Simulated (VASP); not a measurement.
Input of a VASP 6.6.1 run:

INCAR

```
PREC = Accurate ; ENCUT = 520
EDIFF = 1E-6 ; ISMEAR = 1
SIGMA = 0.3 ; LREAL = False
LASPH = True ; NELM = 100
ALGO = Normal ; ISIF = 2
LWAVE = False ; LCHARG = False
GGA = PE ; NBANDS = 22
```

File KPOINTS:

```
regular mesh
0
Gamma
  10 10 7
```

POSCAR

```
YbB2
1.0
    3.2503000000      0.0000000000      0.0000000000
   -1.6251500000      2.8148420000      0.0000000000
    0.0000000000      0.0000000000      3.7315000000
Yb B
1 2
Direct
    0.0000000000      0.0000000000      0.0000000000
    0.3333333333      0.6666666667      0.5000000000
    0.6666666667      0.3333333333      0.5000000000
```

Potentials or basis: VASP PAW PBE potentials, release 64 (Yb, B).

Launch:

```bash
$ cat potpaw_PBE.64/Yb/POTCAR potpaw_PBE.64/B/POTCAR > POTCAR
$ mpirun -np 1 vasp_std > vasp.out
```

Task: Predict the band gap on the k mesh.

Result: None (metal or under the smearing width).

Task: What does it give for the pressure?

Result: 1.7 GPa.

Stress tensor (GPa, compression positive):
```
-1.22  0.00  0.00
 0.00 -1.22  0.00
 0.00  0.00  7.69
```

Caveat: without U or exact exchange the f levels are misplaced, which can close gaps and shift moments and volumes. The run has no spin-orbit coupling, so splittings on Yb are missing.

The PBE single point behind this (3 atoms in its input) took 2 min (wall time) on one MPI rank of Intel Xeon Platinum 8259CL (Skylake/Cascade Lake). The host was shared with other jobs, which can slow a run.
